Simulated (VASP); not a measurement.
# LiHPd (P4/mmm) in VASP: single point with PBEsol

Aim: the single point of LiHPd with PBEsol.

Everything below comes from runs of VASP 6.6.1. Logs are shortened: lines on timing, memory, paths and dates and some standing lists are left out, and cuts for length are marked.

### Step 1. The cell of the first run

It takes space group P4/mmm (No. 123, tetragonal). The conventional cell has a = 2.779 Å, b = 2.779 Å, c = 3.904 Å, α = 90.00°, β = 90.00°, γ = 90.00°. Within 2.6 Å of Li (site symmetry 4/mmm) lie 2 H at 1.95 Å. Within 2.6 Å of H (site symmetry 4/mmm) lie 2 Li at 1.95 Å and 4 Pd at 1.97 Å. Within 2.6 Å of Pd (site symmetry 4/mmm) lie 4 H at 1.97 Å.

### Step 2. Single point, PBEsol

INCAR

```
SYSTEM = LiHPd
ALGO = Normal ; EDIFF = 1E-6
ENCUT = 750 ; GGA = PS
GGA_COMPAT = .False. ; ISIF = 2
ISMEAR = 0 ; LASPH = .True.
LCHARG = .False. ; LREAL = .False.
LWAVE = .False. ; NBANDS = 14
NELM = 120 ; PREC = Accurate
SIGMA = 0.1
```

KPOINTS

```
k-points
0
Gamma
  6 6 6
  0 0 0
```

POSCAR

```
LiHPd
1.0
    2.7794667000      0.0000000000      0.0000000000
    0.0000000000      2.7794667000      0.0000000000
    0.0000000000      0.0000000000      3.9043154300
Li H Pd
1 1 1
Direct
    0.5000000000      0.5000000000      0.5000000000
    0.5000000000      0.5000000000      0.0000000000
    0.0000000000      0.0000000000      0.0000000000
```

Potentials or basis: VASP PAW PBE potentials, release 64 (Li_sv, H, Pd).

On the command line:

```sh
cat potpaw_PBE.64/Li_sv/POTCAR potpaw_PBE.64/H/POTCAR potpaw_PBE.64/Pd/POTCAR > POTCAR
mpirun -np 1 vasp_std > vasp.out
```

OUTCAR:

```text
SYSTEM = LiHPd
   EDIFF = 1E-6
   ENCUT = 750
   GGA = PS
   ISIF = 2
   ISMEAR = 0
   LASPH = .True.
   LREAL = .False.
   NELM = 120
   PREC = Accurate

 ion  position               nearest neighbor table
   1  0.500  0.500  0.500-   3 2.77   3 2.77   3 2.77   3 2.77   3 2.77   3 2.77   3 2.77   3 2.77

   2  0.500  0.500  0.000-   3 1.97   3 1.97   3 1.97   3 1.97
   3  0.000  0.000  0.000-   2 1.97   2 1.97   2 1.97   2 1.97   1 2.77   1 2.77   1 2.77   1 2.77
                             1 2.77   1 2.77   1 2.77   1 2.77

  LATTYP: Found a simple tetragonal cell.
 ALAT       =     2.7794667000
 C/A-ratio  =     1.4046994807

  Lattice vectors:

 A1 = (   2.7794667000,   0.0000000000,   0.0000000000)
 A2 = (   0.0000000000,   2.7794667000,   0.0000000000)
 A3 = (   0.0000000000,   0.0000000000,   3.9043154300)

Analysis of symmetry for initial positions (statically):
=====================================================================
 Subroutine PRICEL returns:
 Original cell was already a primitive cell.

 Routine SETGRP: Setting up the symmetry group for a
 simple tetragonal supercell.

 Subroutine GETGRP returns: Found 16 space group operations
 (whereof 16 operations were pure point group operations)
 out of a pool of 16 trial point group operations.

The static configuration has the point symmetry D_4h.

Analysis of symmetry for dynamics (positions and initial velocities):
=====================================================================
 Subroutine PRICEL returns:
 Original cell was already a primitive cell.

 Routine SETGRP: Setting up the symmetry group for a
 simple tetragonal supercell.

 Subroutine GETGRP returns: Found 16 space group operations
 (whereof 16 operations were pure point group operations)
 out of a pool of 16 trial point group operations.

The dynamic configuration has the point symmetry D_4h.

 Subroutine INISYM returns: Found 16 space group operations
 (whereof 16 operations are pure point group operations),
 and found     1 'primitive' translations

----------------------------------------------------------------------------------------

                                     Primitive cell

  volume of cell :      30.1625

  direct lattice vectors                    reciprocal lattice vectors
     2.779466700  0.000000000  0.000000000     0.359781249  0.000000000  0.000000000
     0.000000000  2.779466700  0.000000000     0.000000000  0.359781249  0.000000000
     0.000000000  0.000000000  3.904315430     0.000000000  0.000000000  0.256126847
[... 99 lines left out ...]
   EMIN   =  10.00;   EMAX   =-10.00  energy-range for DOS
   EFERMI =   0.00;   METHOD = LEGACY
   ISMEAR =     0;   SIGMA  =   0.10  broadening in eV -4-tet -1-fermi 0-gaus
   EFERMI_NEDOS =   21; number of points for ismear=-14 and -15
   IALGO  =     38    algorithm
   IMIX   =      4    mixing-type and parameters
     AMIX     =   0.40;   BMIX     =  1.00
     AMIX_MAG =   1.60;   BMIX_MAG =  1.00
  volume/ion in A,a.u.               =      10.05        67.85
  Fermi-wavevector in a.u.,A,eV,Ry     =   1.267540  2.395303 21.859893  1.606657
  Thomas-Fermi vector in A             =   2.400682
   LORBIT       =      0    0 simple, 1 ext, 2 COOP (PROOUT), +10 PAW based schemes
   GGA     = PS    functional components
   LHFCALC =     F    Hartree Fock is set to
   AEXX    =    0.0000 exact exchange contribution
   IVDW    =     0    specifies the selected vdW correction
   LEPSILON=     F    determine dielectric tensor
   LRPA    =     F    only Hartree local field effects (RPA)
 non-spin polarized calculation
 Gauss-broadening in eV      SIGMA  =   0.10
  energy-cutoff  :      750.00
  volume of cell :       30.16
 maximum number of plane-waves:      1424
 NGX is ok and might be reduce to    28
   NGX = 13   NGY = 13   NGZ = 17

 number of electron      14.0000003 magnetization

 Free energy of the ion-electron system (eV)
  ---------------------------------------------------
  ext. energy  EPLUGINS =         0.00000000
  ---------------------------------------------------
  free energy    TOTEN  =       -12.54372221 eV

  energy without entropy =      -12.53979938  energy(sigma->0) =      -12.54176080

 E-fermi :   6.6405     XC(G=0): -11.0108

 val. band max:        6.6299217763   @ k =   0.5000   0.3333   0.0000
 cond. band min:       6.6999918443   @ k =   0.3333   0.0000   0.3333
 fundamental gap:      0.0700700680
 Fermi energy:         6.6405304886

 k-point     1 :       0.0000    0.0000    0.0000
  band No.  band energies     occupation
      1     -38.9002      2.00000
      2      -3.0990      2.00000
      3       1.3040      2.00000
      4       1.9471      2.00000
      5       4.2041      2.00000
      6       4.2041      2.00000
      7       4.5638      2.00000
      8       7.6396      0.00000
      9      11.7604      0.00000
     10      16.4506      0.00000
     11      16.4506      0.00000
     12      20.8245      0.00000
     13      21.4788      0.00000
     14      25.0282      0.00000
[... 377 lines left out ...]
      1     -38.8796      2.00000
      2       0.7421      2.00000
      3       1.4333      2.00000
      4       1.8267      2.00000
      5       3.1962      2.00000
      6       3.5948      2.00000
      7       4.3335      2.00000
      8       6.7306      0.20277
      9      10.1150      0.00000
     10      12.9683      0.00000
     11      16.7585      0.00000
     12      21.0895      0.00000
     13      21.6931      0.00000
     14      23.2181      0.00000

 [... further k-points ...]

------------------------ aborting loop because EDIFF is reached ----------------------------------------

  FORCE on cell =-STRESS in cart. coord.  units (eV):
  Direction    XX          YY          ZZ          XY          YZ          ZX
  --------------------------------------------------------------------------------------
  -------------------------------------------------------------------------------------
  Total       -0.7520268     -0.7520268      0.2222547      0.0000000     -0.0000000     -0.0000000
  in kB      -39.9462544    -39.9462544     11.8057509      0.0000000     -0.0000000     -0.0000000
  external PRESSURE =     -22.6955860 kB  Pullay stress =       0.0000000 kB

 VOLUME and BASIS-vectors are now :
 -----------------------------------------------------------------------------
  energy-cutoff  :      750.00
  volume of cell :       30.16
      direct lattice vectors                 reciprocal lattice vectors
     2.779466700  0.000000000  0.000000000     0.359781249  0.000000000  0.000000000
     0.000000000  2.779466700  0.000000000     0.000000000  0.359781249  0.000000000
     0.000000000  0.000000000  3.904315430     0.000000000  0.000000000  0.256126847

 POSITION                                       TOTAL-FORCE (eV/Angst)
 -----------------------------------------------------------------------------------
      1.38973      1.38973      1.95216         0.000000      0.000000      0.000000
      1.38973      1.38973      0.00000         0.000000      0.000000      0.000000
      0.00000      0.00000      0.00000         0.000000      0.000000      0.000000
 -----------------------------------------------------------------------------------
    total drift:                                0.000000      0.000000     -0.000000

  FREE ENERGIE OF THE ION-ELECTRON SYSTEM (eV)
  ---------------------------------------------------
  free  energy   TOTEN  =       -12.5437222150 eV

  energy  without entropy=      -12.5397993834  energy(sigma->0) =      -12.54176080
```

Wall time 23 s (1 thread of Intel Xeon 8481C, shared host); peak memory 0.19 GiB.

Results:

- Free energy: -12.5437 eV
- Pressure: -2.3 GPa
- Band gap on the k mesh: zero (bands 7 and 8 overlap by 5.90 eV)

Stress tensor (GPa, compression positive):
```
-3.99  0.00  0.00
 0.00 -3.99  0.00
 0.00  0.00  1.18
```

Levels at points of the mesh, in eV from the Fermi level:
```
           k point  band 3  band 4  band 5  band 6  band 7  band 8  band 9  band 10  band 11  band 12
(0.00, 0.00, 0.00)   -5.34   -4.69   -2.44   -2.44   -2.08    1.00    5.12     9.81     9.81    14.18
(0.50, 0.00, 0.00)   -5.38   -4.59   -4.01   -3.47   -2.25    0.63    6.15     7.38     8.24    10.48
(0.50, 0.50, 0.00)   -3.87   -3.87   -3.03   -1.01    1.14    1.14    4.22     5.92     7.41    10.16
(0.00, 0.00, 0.50)   -5.30   -2.85   -2.78   -2.57   -2.57   -2.07    9.84    12.52    12.92    12.92
(0.50, 0.00, 0.50)   -5.17   -4.89   -3.44   -2.40   -2.33   -0.47    2.78     6.43    10.84    14.34
(0.50, 0.50, 0.50)   -4.41   -4.41   -2.28   -1.01    3.82    3.82    4.00     5.54     6.06     6.06
```

Caveat: the k points lie up to 0.38 Å⁻¹ apart, too coarse for converged energies and pressures of a metal; the PAW data sets were made with another functional, which shifts forces and pressure a little.

The gap in the log of VASP goes by the Fermi energy; the results here count the filled bands.